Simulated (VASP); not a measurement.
## EuS: how cutoff and mesh change the relaxed cell

Aim: test the relaxed volume of EuS against cutoff and mesh. The starting structure is a measured crystal structure from the Crystallography Open Database. The first relaxation on each setting starts from this cell expanded by 3 % in volume.

Method: Kohn-Sham DFT with plane waves and PAW; PBEsol, in VASP 6.6.1.

### 1. Starting point

It takes space group Fm-3m (No. 225, cubic). The conventional cell has a = 5.969 Å, b = 5.969 Å, c = 5.969 Å, α = 90.00°, β = 90.00°, γ = 90.00°. Nearest to Eu lie 6 S at 2.98 Å. Nearest to S lie 6 Eu at 2.98 Å. Farther neighbours and most contacts between anions are not listed.

Coordinates:

```xyz
2
Lattice="0.0000 2.9845 2.9845 2.9845 0.0000 2.9845 2.9845 2.9845 0.0000" Properties=species:S:1:pos:R:3 pbc="T T T"
Eu    0.0000    0.0000    0.0000
S     2.9845    2.9845    2.9845
```

### 2. Reference relaxation

This run starts from the cell of an earlier relaxation, which isn't shown; the restart sets up the plane waves anew.

INCAR

```
SYSTEM = EuS
PREC = Accurate
ENCUT = 450
EDIFF = 1E-06
NELM = 150
ISMEAR = 0
SIGMA = 0.05
LREAL = .FALSE.
ALGO = Normal
GGA = PS
NBANDS = 23
ISPIN = 2
MAGMOM = 7 0
LASPH = .TRUE.
LMAXMIX = 6
AMIX = 0.2
BMIX = 1E-04
AMIX_MAG = 0.8
BMIX_MAG = 1E-04
LORBIT = 11
LWAVE = .FALSE.
LCHARG = .FALSE.
KPAR = 4
IBRION = 2
NSW = 50
ISIF = 3
EDIFFG = -0.006
```

POSCAR

```
EuS
1.0
    0.0000000000      2.8576258955      2.8576258955
    2.8576258955      0.0000000000      2.8576258955
    2.8576258955      2.8576258955      0.0000000000
Eu S
1 1
Direct
    0.0000000000      0.0000000000      0.0000000000
    0.5000000000      0.5000000000      0.5000000000
```

KPOINTS

```
Automatic mesh
0
Gamma
10 10 10
0 0 0
```

PAW data sets: Eu and S (PBE family, release 64).

On the command line:

```console
> mpirun -np 4 vasp_std
```

The log of the run:

```text
[banner, memory and clock lines left out]
running    4 mpi-ranks, on    1 nodes
 distrk:  each k-point on    1 cores,    4 groups
 distr:  one band on    1 cores,    1 groups

 POSCAR found type information on POSCAR EuS
 POSCAR found :  2 types and       2 ions
|                                                                             |
|               ----> ADVICE to this user running VASP <----                  |
|                                                                             |
|     You enforced a specific xc type in the INCAR file but a different       |
|     [... a line on the potential file left out ...]
|     I HOPE YOU KNOW WHAT YOU ARE DOING!                                     |
|                                                                             |

 LDA part: xc-table for (Slater+PW92), standard interpolation
 POSCAR, INCAR and KPOINTS ok, starting setup
 FFT: planning ... GRIDC
 FFT: planning ... GRID_SOFT
 FFT: planning ... GRID
 WAVECAR not read
 entering main loop
       N       E                     dE             d eps       ncg     rms          rms(c)
DAV:   1     0.124122095075E+03    0.12412E+03   -0.79565E+03  6134   0.376E+03
DAV:   2    -0.110590193803E+01   -0.12523E+03   -0.11138E+03  6062   0.346E+02
DAV:   3    -0.159290910788E+02   -0.14823E+02   -0.14526E+02  6094   0.898E+01
DAV:   4    -0.181879856367E+02   -0.22589E+01   -0.22420E+01  8170   0.208E+01
DAV:   5    -0.182513229221E+02   -0.63337E-01   -0.63303E-01  6764   0.524E+00    0.332E+01
DAV:   6    -0.205901988467E+02   -0.23389E+01   -0.10308E+00  5962   0.163E+01    0.211E+01
DAV:   7    -0.206001081612E+02   -0.99093E-02   -0.10730E+00  6471   0.149E+01    0.151E+01
DAV:   8    -0.205846897518E+02    0.15418E-01   -0.15059E-01  7042   0.583E+00    0.121E+01
DAV:   9    -0.206058605817E+02   -0.21171E-01   -0.19085E-01  6788   0.549E+00    0.224E+00
DAV:  10    -0.205866220976E+02    0.19238E-01   -0.14078E-01  6454   0.537E+00    0.984E-01
DAV:  11    -0.205831139827E+02    0.35081E-02   -0.98500E-03  7608   0.130E+00    0.490E-01
DAV:  12    -0.205829477228E+02    0.16626E-03   -0.24599E-03  7608   0.608E-01    0.301E-01
DAV:  13    -0.205829301518E+02    0.17571E-04   -0.21721E-04  7092   0.104E-01    0.154E-01
DAV:  14    -0.205829319864E+02   -0.18346E-05   -0.36735E-05  7636   0.677E-02    0.884E-02
DAV:  15    -0.205829356641E+02   -0.36778E-05   -0.16524E-05  5994   0.574E-02    0.626E-02
DAV:  16    -0.205829361297E+02   -0.46560E-06   -0.18283E-06  5705   0.121E-02
   1 F= -.20582936E+02 E0= -.20582262E+02  d E =-.205829E+02  mag=     6.9281
 curvature:   0.00 expect dE= 0.000E+00 dE for cont linesearch  0.000E+00
 trial: gam= 0.00000 g(F)=  0.135E-60 g(S)=  0.526E-04 ort = 0.000E+00 (trialstep = 0.100E+01)
 search vector abs. value=  0.526E-04
 bond charge predicted
       N       E                     dE             d eps       ncg     rms          rms(c)
DAV:   1    -0.205872665269E+02   -0.43309E-02   -0.24959E-02  5953   0.185E+00    0.100E+00
DAV:   2    -0.205847126861E+02    0.25538E-02   -0.59429E-02  4976   0.377E+00    0.855E-01
DAV:   3    -0.205832045790E+02    0.15081E-02   -0.59695E-03  5524   0.128E+00    0.253E-01
DAV:   4    -0.205830596618E+02    0.14492E-03   -0.19140E-03  5751   0.665E-01    0.118E-01
DAV:   5    -0.205830079534E+02    0.51708E-04   -0.17140E-04  7754   0.123E-01    0.697E-02
DAV:   6    -0.205830036162E+02    0.43373E-05   -0.73575E-06  6606   0.120E-02    0.616E-02
DAV:   7    -0.205829920235E+02    0.11593E-04   -0.26160E-05  7812   0.588E-02    0.497E-02
DAV:   8    -0.205829902075E+02    0.18160E-05   -0.75226E-06  7324   0.138E-02    0.387E-02
DAV:   9    -0.205829917438E+02   -0.15363E-05   -0.12032E-05  7963   0.205E-02    0.213E-02
DAV:  10    -0.205829918578E+02   -0.11399E-06   -0.36573E-07  4234   0.331E-03
   2 F= -.20582992E+02 E0= -.20582293E+02  d E =-.557280E-04  mag=     6.9269
 trial-energy change:   -0.000056  1 .order   -0.000021   -0.000053    0.000012
 step:   0.9566(harm=  0.8201)  dis= 0.00000  next Energy=   -20.582992 (dE=-0.560E-04)
 reached required accuracy - stopping structural energy minimisation
```

Run time: 55 s. Hardware: 4 MPI ranks of Intel Xeon Platinum 8259CL at 2.50GHz (Skylake/Cascade Lake), shared host; peak memory 0.88 GiB.

The logs omit lines about the potential files and the build; timing stands in the text.

From OUTCAR (step 2):

```text
ion  position               nearest neighbor table
   1  0.000  0.000  0.000-   2 2.86   2 2.86   2 2.86   2 2.86   2 2.86   2 2.86
   2  0.500  0.500  0.500-   1 2.86   1 2.86   1 2.86   1 2.86   1 2.86   1 2.86

  LATTYP: Found a face centered cubic cell.
 ALAT       =     5.7152517910

 Subroutine GETGRP returns: Found 48 space group operations
 (whereof 48 operations were pure point group operations)

The static configuration has the point symmetry O_h .

 Found     47 irreducible k-points:

   k-points           NKPTS =     47   k-points in BZ     NKDIM =     47   number of bands    NBANDS=     23

   dimension x,y,z NGX =    28 NGY =   28 NGZ =   28
   dimension x,y,z NGXF=    56 NGYF=   56 NGZF=   56

   ENCUT  =  450.0 eV  33.07 Ry    5.75 a.u.   6.99  6.99  6.99*2*pi/ulx,y,z

   NELECT =      23.0000    total number of electrons

 k-points in reciprocal lattice and weights: Automatic mesh
   0.00000000  0.00000000  0.00000000       0.001
   0.10000000  0.00000000  0.00000000       0.008
   0.20000000  0.00000000  0.00000000       0.008
   0.30000000  0.00000000  0.00000000       0.008
   0.40000000  0.00000000  0.00000000       0.008
   0.50000000  0.00000000  0.00000000       0.004
   0.10000000  0.10000000  0.00000000       0.006
   0.20000000  0.10000000  0.00000000       0.024
   0.30000000  0.10000000  0.00000000       0.024
[...]
-0.30000000  0.40000000  0.20000000       0.024
  -0.30000000  0.50000000  0.20000000       0.012

 average (electrostatic) potential at core
       1 -37.7956       2 -87.0897

 E-fermi :   4.8822

 spin component 1
 k-point     1 :       0.0000    0.0000    0.0000
  band No.  band energies     occupation
    ...
      8       2.0964      1.00000
      9       4.4299      1.00000
     10       4.6401      1.00000
     11       4.6401      1.00000
     12       4.6401      1.00000
     13       5.0858      0.00000
     14       5.0858      0.00000
     15       5.0858      0.00000
     16       5.8144      0.00000
     17       5.8144      0.00000
    ...

 k-point     2 :       0.1000    0.0000    0.0000
  band No.  band energies     occupation
    ...
      9       4.4159      1.00000
     10       4.6087      1.00000
     11       4.6087      1.00000
     12       4.6405      1.00000
     13       4.8687      0.64944
     14       4.9198      0.14419
     15       4.9198      0.14418
     16       5.9943      0.00000
     17       6.0568      0.00000
     18       6.0568      0.00000
    ...

 k-point     3 :       0.2000    0.0000    0.0000
  band No.  band energies     occupation
    ...
     11       4.5507      1.00000
     12       4.6420      1.00000
     13       4.7002      1.00000
     14       4.7313      0.99999
     15       4.7313      0.99999
     16       6.2639      0.00000
     17       6.6334      0.00000
     18       6.6334      0.00000
     19       8.1625      0.00000
     20       8.4406      0.00000
    ...

 k-point     4 :       0.3000    0.0000    0.0000
  band No.  band energies     occupation
    ...
     11       4.5032      1.00000
     12       4.6331      1.00000
     13       4.6331      1.00000
     14       4.6424      1.00000
     15       4.6438      1.00000
     16       6.7025      0.00000
     17       7.4557      0.00000
     18       7.4557      0.00000
     19       9.2206      0.00000
     20       9.8493      0.00000
    ...

 k-point     5 :       0.4000    0.0000    0.0000
  band No.  band energies     occupation
    ...
     11       4.4752      1.00000
     12       4.5897      1.00000
     13       4.5897      1.00000
     14       4.6294      1.00000
     15       4.6453      1.00000
     16       7.3870      0.00000
     17       8.3788      0.00000
     18       8.3789      0.00000
     19       9.2430      0.00000
     20      11.2517      0.00000
    ...

 k-point     6 :       0.5000    0.0000    0.0000
  band No.  band energies     occupation
    ...
     11       4.4663      1.00000
     12       4.5777      1.00000
     13       4.5777      1.00000
     14       4.6291      1.00000
     15       4.6459      1.00000
     16       8.1606      0.00000
     17       8.5141      0.00000
     18       8.8914      0.00000
     19       8.8914      0.00000
     20      12.0743      0.00000
    ...

  Total        0.0059157      0.0059157      0.0059157      0.0000000      0.0000000     -0.0000000
  in kB        0.2034800      0.2034800      0.2034800      0.0000000      0.0000000     -0.0000000
  external PRESSURE =       0.2034800 kB  Pullay stress =       0.0000000 kB

  energy-cutoff  :      450.00
  volume of cell :       46.58
      direct lattice vectors                 reciprocal lattice vectors
     0.000000000  2.855767212  2.855767212    -0.175084299  0.175084299  0.175084299
     2.855767212  0.000000000  2.855767212     0.175084299 -0.175084299  0.175084299
     2.855767212  2.855767212  0.000000000     0.175084299  0.175084299 -0.175084299

 POSITION                                       TOTAL-FORCE (eV/Angst)
 -----------------------------------------------------------------------------------
      2.85577      5.71153      2.85577         0.000000      0.000000     -0.000000
      2.85577      2.85577      2.85577         0.000000     -0.000000      0.000000
 -----------------------------------------------------------------------------------
    total drift:                                0.000000      0.000000      0.000000

  FREE ENERGIE OF THE ION-ELECTRON SYSTEM (eV)
  ---------------------------------------------------
  free  energy   TOTEN  =       -20.5829918578 eV

  energy  without entropy=      -20.5815946667  energy(sigma->0) =      -20.58229326

 reached required accuracy - stopping structural energy minimisation

 total charge
# of ion       s       p       d       f       tot
--------------------------------------------------
    1        2.029   5.729   0.407   6.583  14.748
    2        1.313   2.438   0.000   0.000   3.751
--------------------------------------------------
tot          3.342   8.167   0.407   6.583  18.499

 magnetization (x)
# of ion       s       p       d       f       tot
--------------------------------------------------
    1       -0.011  -0.098   0.112   6.538   6.541
    2       -0.008  -0.071   0.000   0.000  -0.080
--------------------------------------------------
tot         -0.020  -0.169   0.112   6.538   6.461

[... 6 further parts left out ...]
```

The cell holds one magnetic atom, so no antiferromagnetic order fits into it. The PAW data sets were made with PBE, which is usual practice but a small mismatch for other functionals. The run keeps the 48 symmetry operations of its start, so it cannot find a distortion of lower symmetry.

The reference relaxation ends at 23.290 Å³ an atom. Pressures at 0.985 and 1.015 times this volume, from two more relaxations that aren't shown, give a bulk modulus of 64.6 GPa.

### 3. Relaxation with a cutoff of 340 eV

Against step 2 the input has ENCUT = 340. This run starts from the cell of an earlier relaxation, which isn't shown; the restart sets up the plane waves anew.

INCAR: that of step 2 with these lines changed.

```diff
@@ -2,3 +2,3 @@
 PREC = Accurate
-ENCUT = 450
+ENCUT = 340
 EDIFF = 1E-06
```

POSCAR

```
EuS
1.0
    0.0000000000      2.8562998361      2.8562998361
    2.8562998361      0.0000000000      2.8562998361
    2.8562998361      2.8562998361      0.0000000000
Eu S
1 1
Direct
    0.0000000000      0.0000000000      0.0000000000
    0.5000000000      0.5000000000      0.5000000000
```

KPOINTS is that of step 2.

On the command line:

```console
> mpirun -np 4 vasp_std
```

The log of the run:

```text
[banner, memory and clock lines left out]
running    4 mpi-ranks, on    1 nodes
[...]
[... a notice as in an earlier step ...]

 LDA part: xc-table for (Slater+PW92), standard interpolation
 POSCAR, INCAR and KPOINTS ok, starting setup
[...]
entering main loop
       N       E                     dE             d eps       ncg     rms          rms(c)
DAV:   1     0.113813279017E+03    0.11381E+03   -0.69245E+03  5587   0.221E+03
DAV:   2    -0.244114808336E+01   -0.11625E+03   -0.10193E+03  5476   0.254E+02
DAV:   3    -0.156489754727E+02   -0.13208E+02   -0.12947E+02  5312   0.734E+01
DAV:   4    -0.181783872153E+02   -0.25294E+01   -0.25142E+01  8063   0.219E+01
[...]
DAV:  15    -0.205615732008E+02   -0.26919E-05   -0.55260E-05  6304   0.793E-02    0.651E-02
DAV:  16    -0.205615719696E+02    0.12312E-05   -0.47266E-06  6525   0.231E-02    0.163E-02
DAV:  17    -0.205615713074E+02    0.66229E-06   -0.44828E-06  4503   0.227E-02
   1 F= -.20561571E+02 E0= -.20560921E+02  d E =-.205616E+02  mag=     6.9299
[...]
6 F= -.20561710E+02 E0= -.20561081E+02  d E =-.138305E-03  mag=     6.9313
   7 F= -.20561712E+02 E0= -.20561086E+02  d E =-.141160E-03  mag=     6.9314
   8 F= -.20561713E+02 E0= -.20561086E+02  d E =-.141982E-03  mag=     6.9315
   9 F= -.20561703E+02 E0= -.20561083E+02  d E =0.994192E-05  mag=     6.9319
  10 F= -.20561674E+02 E0= -.20561058E+02  d E =0.390031E-04  mag=     6.9322
  11 F= -.20561694E+02 E0= -.20561076E+02  d E =0.188109E-04  mag=     6.9322
  12 F= -.20561701E+02 E0= -.20561081E+02  d E =0.119952E-04  mag=     6.9319
  13 F= -.20561702E+02 E0= -.20561083E+02  d E =0.110820E-04  mag=     6.9320
  14 F= -.20561711E+02 E0= -.20561088E+02  d E =-.863966E-05  mag=     6.9317
  15 F= -.20561691E+02 E0= -.20561058E+02  d E =0.109063E-04  mag=     6.9309
  16 F= -.20561711E+02 E0= -.20561083E+02  d E =-.882524E-05  mag=     6.9314
  17 F= -.20561714E+02 E0= -.20561088E+02  d E =-.117081E-04  mag=     6.9315
  18 F= -.20561714E+02 E0= -.20561090E+02  d E =-.116454E-04  mag=     6.9316
  19 F= -.20561713E+02 E0= -.20561088E+02  d E =-.108360E-04  mag=     6.9317
  20 F= -.20561712E+02 E0= -.20561088E+02  d E =-.102634E-04  mag=     6.9316
  21 F= -.20561712E+02 E0= -.20561088E+02  d E =-.979496E-05  mag=     6.9317
[...]
reached required accuracy - stopping structural energy minimisation
```

It took 3.4 min on 4 MPI ranks; peak memory 0.75 GiB; 13 min of CPU time.

[end of part 1 of 2]

[Lines on the potential files, build, host, timing and source positions are cut from VASP's logs without a mark.]

[Logs are printed without paths, hosts, clocks, repeated set-up lines and the standing remarks that a program may print on its own settings, such as how far it seeks lower states.]

[Hosts, paths, dates, database ids (printed as entryN), source tags and the programs' standing remarks are cut or masked in the printed files.]
